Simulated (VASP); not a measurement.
# TaN: structure and properties in VASP

What structure does TaN take at this level, and what are its properties? The steps: full relaxation (r2SCAN), second relaxation, single point with fields (r2SCAN), band structure (r2SCAN), density of states (r2SCAN) and field gradients at the nuclei (r2SCAN). The start is a computed cell from the Materials Project.

Program: VASP 6.6.1. Level of theory: r2SCAN; plane waves and PAW (Ta_pv, N). Results are calculated unless marked as measured.

### 1. The starting structure

Before any relaxation, the start is as follows. Symmetry: Fm-3m, No. 225, cubic system. Conventional cell: a = 4.423 Å, b = 4.423 Å, c = 4.423 Å, α = 90.00°, β = 90.00°, γ = 90.00°. Ta has 6 N at 2.21 Å nearest. Nearest to N lie 6 Ta at 2.21 Å. Farther neighbours and most contacts between anions are not listed.

As a file:

```cif
data_structure
_symmetry_space_group_name_H-M 'Fm-3m'
_symmetry_Int_Tables_number 225
_cell_length_a 4.4226
_cell_length_b 4.4226
_cell_length_c 4.4226
_cell_angle_alpha 90.000
_cell_angle_beta 90.000
_cell_angle_gamma 90.000
_cell_volume 86.51
loop_
_atom_site_label
_atom_site_type_symbol
_atom_site_symmetry_multiplicity
_atom_site_Wyckoff_symbol
_atom_site_fract_x
_atom_site_fract_y
_atom_site_fract_z
_atom_site_occupancy
Ta1 Ta 4 b 0.50000 0.00000 0.00000 1
N1 N 4 a 0.00000 0.00000 0.00000 1
```

### 2. Full relaxation (r2SCAN)

Properties are meant for the cell that this level of theory prefers, so cell and atoms are relaxed first (ISIF = 3) until forces and stress are small; EDIFFG sets the threshold. r2SCAN adds the kinetic-energy density, costs more than a GGA and is run with LASPH.

Input file INCAR:

```
SYSTEM = TaN
PREC = Accurate
ENCUT = 520
EDIFF = 1E-06
NELM = 100
ISMEAR = 0
SIGMA = 0.05
LREAL = .FALSE.
ALGO = Normal
METAGGA = R2SCAN
LASPH = .TRUE.
NBANDS = 14
LORBIT = 11
LWAVE = .FALSE.
LCHARG = .FALSE.
KPAR = 2
IBRION = 2
NSW = 60
ISIF = 3
EDIFFG = -0.01
```

Input file POSCAR:

```
TaN
1.0
    0.0000000000      2.2113230000      2.2113230000
    2.2113230000      0.0000000000      2.2113230000
    2.2113230000      2.2113230000      0.0000000000
Ta N
1 1
Direct
    0.5000000000      0.5000000000      0.5000000000
    0.0000000000      0.0000000000      0.0000000000
```

Input file KPOINTS:

```
Automatic mesh
0
Gamma
10 10 10
0 0 0
```

Potentials, in the order of the species: Ta_pv and N (PBE family, release 64).

The run is started by

```console
$ mpirun -np 2 vasp_std
```

What it wrote:

```text
[banner, memory and clock lines left out]
running    2 mpi-ranks, on    1 nodes
 distrk:  each k-point on    1 cores,    2 groups
 distr:  one band on    1 cores,    1 groups

 POSCAR found type information on POSCAR TaN
 POSCAR found :  2 types and       2 ions
|                                                                             |
|               ----> ADVICE to this user running VASP <----                  |
|                                                                             |
|     You enforced a specific xc type in the INCAR file but a different       |
|     [... a line on the potential file left out ...]
|     I HOPE YOU KNOW WHAT YOU ARE DOING!                                     |
|                                                                             |

 LDA part: xc-table for (None), standard interpolation
 POSCAR, INCAR and KPOINTS ok, starting setup
 FFT: planning ... GRIDC
 FFT: planning ... GRID_SOFT
 FFT: planning ... GRID
 WAVECAR not read
 entering main loop
       N       E                     dE             d eps       ncg     rms          rms(c)
DAV:   1     0.476304703034E+02    0.47630E+02   -0.91296E+03  1324   0.125E+03
DAV:   2    -0.641578899939E+02   -0.11179E+03   -0.10522E+03  1604   0.318E+02
DAV:   3    -0.671858804755E+02   -0.30280E+01   -0.30059E+01  1490   0.487E+01
DAV:   4    -0.672025442011E+02   -0.16664E-01   -0.16656E-01  1626   0.376E+00
DAV:   5    -0.672027058676E+02   -0.16167E-03   -0.16166E-03  1522   0.312E-01    0.241E+01
DAV:   6    -0.595438070776E+02    0.76589E+01   -0.59841E+00  1382   0.289E+01    0.905E+00
DAV:   7    -0.596338216307E+02   -0.90015E-01   -0.41019E-01  1430   0.610E+00    0.593E+00
DAV:   8    -0.596442279171E+02   -0.10406E-01   -0.10183E-01  1706   0.330E+00    0.164E+00
DAV:   9    -0.596342828993E+02    0.99450E-02   -0.27802E-02  1412   0.153E+00    0.353E-01
DAV:  10    -0.596349489996E+02   -0.66610E-03   -0.20450E-03  1502   0.480E-01    0.805E-02
DAV:  11    -0.596349489127E+02    0.86873E-07   -0.69877E-05  1670   0.887E-02    0.256E-02
DAV:  12    -0.596349473685E+02    0.15442E-05   -0.95701E-06  1442   0.304E-02    0.436E-03
DAV:  13    -0.596349468045E+02    0.56399E-06   -0.65566E-07  1036   0.786E-03
   1 F= -.59634947E+02 E0= -.59634354E+02  d E =-.596349E+02
 curvature:   0.00 expect dE= 0.000E+00 dE for cont linesearch  0.000E+00
 trial: gam= 0.00000 g(F)=  0.192E-59 g(S)=  0.256E-01 ort = 0.000E+00 (trialstep = 0.100E+01)
 search vector abs. value=  0.256E-01
 bond charge predicted
       N       E                     dE             d eps       ncg     rms          rms(c)
DAV:   1    -0.597346346869E+02   -0.99687E-01   -0.41833E+00  1316   0.235E+01    0.409E+00
DAV:   2    -0.596402829922E+02    0.94352E-01   -0.13913E-01  1568   0.371E+00    0.168E+00
DAV:   3    -0.596164250123E+02    0.23858E-01   -0.61723E-02  1418   0.277E+00    0.311E-01
DAV:   4    -0.596162913081E+02    0.13370E-03   -0.11997E-03  1598   0.379E-01    0.204E-01
DAV:   5    -0.596164754400E+02   -0.18413E-03   -0.56548E-04  1682   0.202E-01    0.734E-02
DAV:   6    -0.596164702922E+02    0.51478E-05   -0.73793E-05  1732   0.854E-02    0.218E-02
DAV:   7    -0.596164679686E+02    0.23236E-05   -0.58191E-06  1632   0.212E-02    0.958E-03
DAV:   8    -0.596164657039E+02    0.22647E-05   -0.15578E-06  1300   0.116E-02    0.169E-03
DAV:   9    -0.596164654507E+02    0.25314E-06   -0.21922E-07   658   0.523E-03
   2 F= -.59616465E+02 E0= -.59615878E+02  d E =0.184814E-01
 trial-energy change:    0.018481  1 .order    0.019110   -0.025587    0.063807
 step:   0.2950(harm=  0.2862)  dis= 0.00000  next Energy=   -59.638737 (dE=-0.379E-02)
 bond charge predicted
       N       E                     dE             d eps       ncg     rms          rms(c)
DAV:   1    -0.596968119171E+02   -0.80346E-01   -0.21350E+00  1316   0.171E+01    0.286E+00
DAV:   2    -0.596503064319E+02    0.46505E-01   -0.72345E-02  1538   0.257E+00    0.117E+00
DAV:   3    -0.596388320256E+02    0.11474E-01   -0.30472E-02  1382   0.191E+00    0.194E-01
DAV:   4    -0.596387269538E+02    0.10507E-03   -0.63269E-04  1580   0.267E-01    0.128E-01
DAV:   5    -0.596387910540E+02   -0.64100E-04   -0.30965E-04  1682   0.145E-01    0.523E-02
DAV:   6    -0.596387790084E+02    0.12046E-04   -0.38719E-05  1750   0.608E-02    0.116E-02
DAV:   7    -0.596387814652E+02   -0.24567E-05   -0.39783E-06  1540   0.161E-02    0.657E-03
DAV:   8    -0.596387826722E+02   -0.12070E-05   -0.95339E-07   926   0.896E-03    0.123E-03
DAV:   9    -0.596387827753E+02   -0.10316E-06   -0.15285E-07   658   0.468E-03
   3 F= -.59638783E+02 E0= -.59638192E+02  d E =-.383597E-02
 curvature:  -0.14 expect dE=-0.336E-06 dE for cont linesearch -0.336E-06
 trial: gam=-0.00949 g(F)=  0.297E-65 g(S)=  0.235E-05 ort = 0.245E-03 (trialstep = 0.859E+00)
 search vector abs. value=  0.316E-09
 reached required accuracy - stopping structural energy minimisation
```

Run time: 58 s. Hardware: 2 MPI ranks of Intel Xeon Platinum 8488C (Sapphire Rapids), shared host; peak memory 0.3 GiB.

Lines that name or quote the potential files are left out of all logs, and their timing lines are given in words.

Parts of OUTCAR (step 2):

```text
ion  position               nearest neighbor table
   1  0.500  0.500  0.500-   2 2.21   2 2.21   2 2.21   2 2.21   2 2.21   2 2.21
   2  0.000  0.000  0.000-   1 2.21   1 2.21   1 2.21   1 2.21   1 2.21   1 2.21

  LATTYP: Found a face centered cubic cell.
 ALAT       =     4.4226460000

 Subroutine GETGRP returns: Found 48 space group operations
 (whereof 48 operations were pure point group operations)

The static configuration has the point symmetry O_h .

 Found     47 irreducible k-points:

   k-points           NKPTS =     47   k-points in BZ     NKDIM =     47   number of bands    NBANDS=     14

   dimension x,y,z NGX =    24 NGY =   24 NGZ =   24
   dimension x,y,z NGXF=    48 NGYF=   48 NGZF=   48

   ENCUT  =  520.0 eV  38.22 Ry    6.18 a.u.   5.81  5.81  5.81*2*pi/ulx,y,z

   NELECT =      16.0000    total number of electrons

 k-points in reciprocal lattice and weights: Automatic mesh
   0.00000000  0.00000000  0.00000000       0.001
   0.10000000  0.00000000  0.00000000       0.008
   0.20000000  0.00000000  0.00000000       0.008
   0.30000000  0.00000000  0.00000000       0.008
   0.40000000  0.00000000  0.00000000       0.008
   0.50000000  0.00000000  0.00000000       0.004
   0.10000000  0.10000000  0.00000000       0.006
   0.20000000  0.10000000  0.00000000       0.024
   0.30000000  0.10000000  0.00000000       0.024
[...]
-0.30000000  0.40000000  0.20000000       0.024
  -0.30000000  0.50000000  0.20000000       0.012

 average (electrostatic) potential at core
       1 -40.5780       2 -64.1499

 E-fermi :   9.6066

 k-point     1 :       0.0000    0.0000    0.0000
  band No.  band energies     occupation
    ...
      6       5.4450      2.00000
      7       5.4450      2.00000
      8       7.4053      2.00000
      9       7.4053      2.00000
     10       7.4053      2.00000
     11       9.6868      0.02322
     12       9.6868      0.02322
     13      11.3079      0.00000
     14      19.0785      0.00000

 k-point     2 :       0.1000    0.0000    0.0000
  band No.  band energies     occupation
    ...
      6       4.7003      2.00000
      7       4.7003      2.00000
      8       7.7691      2.00000
      9       7.7691      2.00000
     10       7.8367      2.00000
     11      10.6141      0.00000
     12      10.6141      0.00000
     13      12.0300      0.00000
     14      19.0782      0.00000

 k-point     3 :       0.2000    0.0000    0.0000
  band No.  band energies     occupation
    ...
      6       3.4828      2.00000
      7       3.4828      2.00000
      8       8.4146      2.00000
      9       8.6022      2.00000
     10       8.6022      2.00000
     11      12.5535      0.00000
     12      12.5535      0.00000
     13      13.5465      0.00000
     14      19.0779      0.00000

  Total       -0.0056965     -0.0056965     -0.0056965      0.0000000      0.0000000      0.0000000
  in kB       -0.4274249     -0.4274249     -0.4274249      0.0000000      0.0000000      0.0000000
  external PRESSURE =      -0.4274249 kB  Pullay stress =       0.0000000 kB

  energy-cutoff  :      520.00
  volume of cell :       21.35
      direct lattice vectors                 reciprocal lattice vectors
    -0.000000000  2.201966158  2.201966158    -0.227069793  0.227069793  0.227069793
     2.201966158 -0.000000000  2.201966158     0.227069793 -0.227069793  0.227069793
     2.201966158  2.201966158  0.000000000     0.227069793  0.227069793 -0.227069793

 POSITION                                       TOTAL-FORCE (eV/Angst)
 -----------------------------------------------------------------------------------
      2.20197      2.20197      2.20197         0.000000      0.000000     -0.000000
      0.00000      0.00000      0.00000         0.000000      0.000000      0.000000
 -----------------------------------------------------------------------------------
    total drift:                                0.000000     -0.000000     -0.000000

  FREE ENERGIE OF THE ION-ELECTRON SYSTEM (eV)
  ---------------------------------------------------
  free  energy   TOTEN  =       -59.6387827753 eV

  energy  without entropy=      -59.6376016843  energy(sigma->0) =      -59.63819223

 reached required accuracy - stopping structural energy minimisation

 total charge
# of ion       s       p       d       tot
------------------------------------------
    1        0.276   6.218   2.445   8.939
    2        1.240   2.564   0.000   3.804
--------------------------------------------------
tot          1.516   8.782   2.445  12.743

[... 3 further parts left out ...]
```

CONTCAR:

```
TaN
   1.00000000000000
    -0.0000000000000000    2.2019661584365902    2.2019661584365902
     2.2019661584365902   -0.0000000000000000    2.2019661584365902
     2.2019661584365902    2.2019661584365902    0.0000000000000000
  Ta              N
     1     1
Direct
     0.5000000000000000    0.5000000000000000    0.5000000000000000
     0.0000000000000000    0.0000000000000000    0.0000000000000000
```

The PAW data sets were made with PBE, which is usual practice but a small mismatch for other functionals. The run keeps the 48 symmetry operations of its start, so it cannot find a distortion of lower symmetry.

Step by step:

```csv
step,energy less that of the first step (eV),largest force (eV/Å),pressure (GPa),volume (Å³)
1,0.0000,0.0000,-4.41,21.63
2,0.0185,0.0000,11.47,20.71
3,-0.0038,0.0000,-0.04,21.35
```

```csv
"conventional cell, symmetrised",before,after,change
a (Å),4.423,4.404,-0.4 %
b (Å),4.423,4.404,-0.4 %
c (Å),4.423,4.404,-0.4 %
volume (Å³/atom),10.81,10.68,-1.3 %
```

The relaxed structure:

```cif
data_structure
_symmetry_space_group_name_H-M 'P 1'
_symmetry_Int_Tables_number 1
_cell_length_a 3.1141
_cell_length_b 3.1141
_cell_length_c 3.1141
_cell_angle_alpha 60.000
_cell_angle_beta 60.000
_cell_angle_gamma 60.000
_cell_volume 21.35
loop_
_atom_site_label
_atom_site_type_symbol
_atom_site_fract_x
_atom_site_fract_y
_atom_site_fract_z
_atom_site_occupancy
Ta1 Ta 0.50000 0.50000 0.50000 1
N2 N 0.00000 0.00000 0.00000 1
```

This step gave:

```
electrons                       : 16
bands                           : 14
irreducible k-points            : 47
symmetry operations             : 48
free energy (TOTEN)             : -59.6388 eV
energy at zero smearing         : -59.6382 eV
Fermi energy                    : 9.607 eV
pressure                        : -0.04274 GPa
metallic                        : yes
SCF cycles over all ionic steps : 31
```

It ends with forces that vanish by symmetry and a pressure of -0.04 GPa.

### 3. Second relaxation

A relaxation keeps the plane waves of the cell it began with, so it is repeated from the new cell, on a basis made for it.

INCAR is that of step 2.

Input file POSCAR:

```
TaN
1.0
    0.0000000000      2.2019661584      2.2019661584
    2.2019661584      0.0000000000      2.2019661584
    2.2019661584      2.2019661584      0.0000000000
Ta N
1 1
Direct
    0.5000000000      0.5000000000      0.5000000000
    0.0000000000      0.0000000000      0.0000000000
```

KPOINTS is that of step 2.

The run is started by

```console
$ mpirun -np 2 vasp_std
```

What it wrote:

```text
[banner, memory and clock lines left out]
running    2 mpi-ranks, on    1 nodes
 distrk:  each k-point on    1 cores,    2 groups
 distr:  one band on    1 cores,    1 groups

 POSCAR found type information on POSCAR TaN
 POSCAR found :  2 types and       2 ions
 [... a notice as in an earlier step ...]

 LDA part: xc-table for (None), standard interpolation
 POSCAR, INCAR and KPOINTS ok, starting setup
 FFT: planning ... GRIDC
 FFT: planning ... GRID_SOFT
 FFT: planning ... GRID
 WAVECAR not read
 entering main loop
       N       E                     dE             d eps       ncg     rms          rms(c)
DAV:   1     0.482272424575E+02    0.48227E+02   -0.91244E+03  1322   0.125E+03
DAV:   2    -0.640856410649E+02   -0.11231E+03   -0.10584E+03  1598   0.319E+02
DAV:   3    -0.671751884695E+02   -0.30895E+01   -0.30563E+01  1508   0.500E+01
DAV:   4    -0.671938953773E+02   -0.18707E-01   -0.18692E-01  1614   0.391E+00
DAV:   5    -0.671941021763E+02   -0.20680E-03   -0.20679E-03  1560   0.323E-01    0.247E+01
DAV:   6    -0.595471171358E+02    0.76470E+01   -0.59304E+00  1382   0.290E+01    0.936E+00
DAV:   7    -0.596379819238E+02   -0.90865E-01   -0.43227E-01  1466   0.614E+00    0.609E+00
DAV:   8    -0.596483169528E+02   -0.10335E-01   -0.99401E-02  1682   0.328E+00    0.171E+00
DAV:   9    -0.596378286673E+02    0.10488E-01   -0.27994E-02  1454   0.154E+00    0.324E-01
DAV:  10    -0.596385002152E+02   -0.67155E-03   -0.20466E-03  1496   0.470E-01    0.766E-02
DAV:  11    -0.596385050521E+02   -0.48369E-05   -0.64931E-05  1658   0.841E-02    0.263E-02
DAV:  12    -0.596385029456E+02    0.21065E-05   -0.97984E-06  1448   0.308E-02    0.346E-03
DAV:  13    -0.596385025762E+02    0.36939E-06   -0.51480E-07   898   0.708E-03
   1 F= -.59638503E+02 E0= -.59637912E+02  d E =-.596385E+02
 curvature:   0.00 expect dE= 0.000E+00 dE for cont linesearch  0.000E+00
 trial: gam= 0.00000 g(F)=  0.180E-60 g(S)=  0.673E-05 ort = 0.000E+00 (trialstep = 0.100E+01)
 search vector abs. value=  0.673E-05
 reached required accuracy - stopping structural energy minimisation
```

Run time: 25 s. Hardware: 2 MPI ranks; peak memory 0.28 GiB.

Parts of OUTCAR (step 3):

```text
  LATTYP: Found a face centered cubic cell.
 ALAT       =     4.4039323168

The static configuration has the point symmetry O_h .

 Found     47 irreducible k-points:

   ENCUT  =  520.0 eV  38.22 Ry    6.18 a.u.   5.79  5.79  5.79*2*pi/ulx,y,z

   NELECT =      16.0000    total number of electrons

 E-fermi :   9.6066

 k-point     1 :       0.0000    0.0000    0.0000
  band No.  band energies     occupation
    ...
      6       5.4454      2.00000
      7       5.4454      2.00000
      8       7.4053      2.00000
      9       7.4053      2.00000
     10       7.4053      2.00000
     11       9.6867      0.02342
     12       9.6867      0.02341
     13      11.3076      0.00000
     14      19.0784      0.00000

 k-point     2 :       0.1000    0.0000    0.0000
  band No.  band energies     occupation
    ...
      6       4.7007      2.00000
      7       4.7007      2.00000
      8       7.7691      2.00000
      9       7.7691      2.00000
     10       7.8367      2.00000
     11      10.6140      0.00000
     12      10.6140      0.00000
     13      12.0299      0.00000
     14      19.0782      0.00000

  Total       -0.0096405     -0.0096405     -0.0096405      0.0000000      0.0000000      0.0000000
  in kB       -0.7233528     -0.7233528     -0.7233528      0.0000000      0.0000000      0.0000000
  external PRESSURE =      -0.7233528 kB  Pullay stress =       0.0000000 kB

  energy-cutoff  :      520.00
  volume of cell :       21.35
      direct lattice vectors                 reciprocal lattice vectors
     0.000000000  2.201966158  2.201966158    -0.227069793  0.227069793  0.227069793
     2.201966158  0.000000000  2.201966158     0.227069793 -0.227069793  0.227069793
     2.201966158  2.201966158  0.000000000     0.227069793  0.227069793 -0.227069793

 POSITION                                       TOTAL-FORCE (eV/Angst)
 -----------------------------------------------------------------------------------
      2.20197      2.20197      2.20197         0.000000     -0.000000      0.000000
      0.00000      0.00000      0.00000        -0.000000      0.000000     -0.000000
 -----------------------------------------------------------------------------------
    total drift:                                0.000000     -0.000000     -0.000000

  FREE ENERGIE OF THE ION-ELECTRON SYSTEM (eV)
  ---------------------------------------------------
  free  energy   TOTEN  =       -59.6385025762 eV

  energy  without entropy=      -59.6373214088  energy(sigma->0) =      -59.63791199

 total charge
# of ion       s       p       d       tot
------------------------------------------
    1        0.276   6.218   2.445   8.939
    2        1.240   2.564   0.000   3.803
--------------------------------------------------
tot          1.516   8.781   2.445  12.743

[... 5 parts as in an earlier step ...]

[... 6 further parts left out ...]
```

Little changed from the start: no atom moved by 0.005 Å and no cell edge by 0.1 %.

This step gave:

- free energy (TOTEN): -59.6385 eV
- energy at zero smearing: -59.6379 eV
- pressure: -0.07234 GPa
- SCF cycles over all ionic steps: 13

It ends with forces that vanish by symmetry and a pressure of -0.07 GPa. The volume moved by under 0.01 %: the run met its threshold at the first step.

(Part 1 of 3 ends here.)

[Lines on the potential files, build, host, timing and source positions are cut from VASP's logs without a mark.]

[Logs are printed without paths, hosts, clocks, repeated set-up lines and the standing remarks that a program may print on its own settings, such as how far it seeks lower states.]

[Hosts, paths, dates, database ids (printed as entryN), source tags and the programs' standing remarks are cut or masked in the printed files.]

[A measured line is paired with the nearest computed mode of its activity, which favours agreement.]

[In band tables of VASP the shares of atoms and orbitals are scaled to a sum of 1 inside the atoms' spheres.]
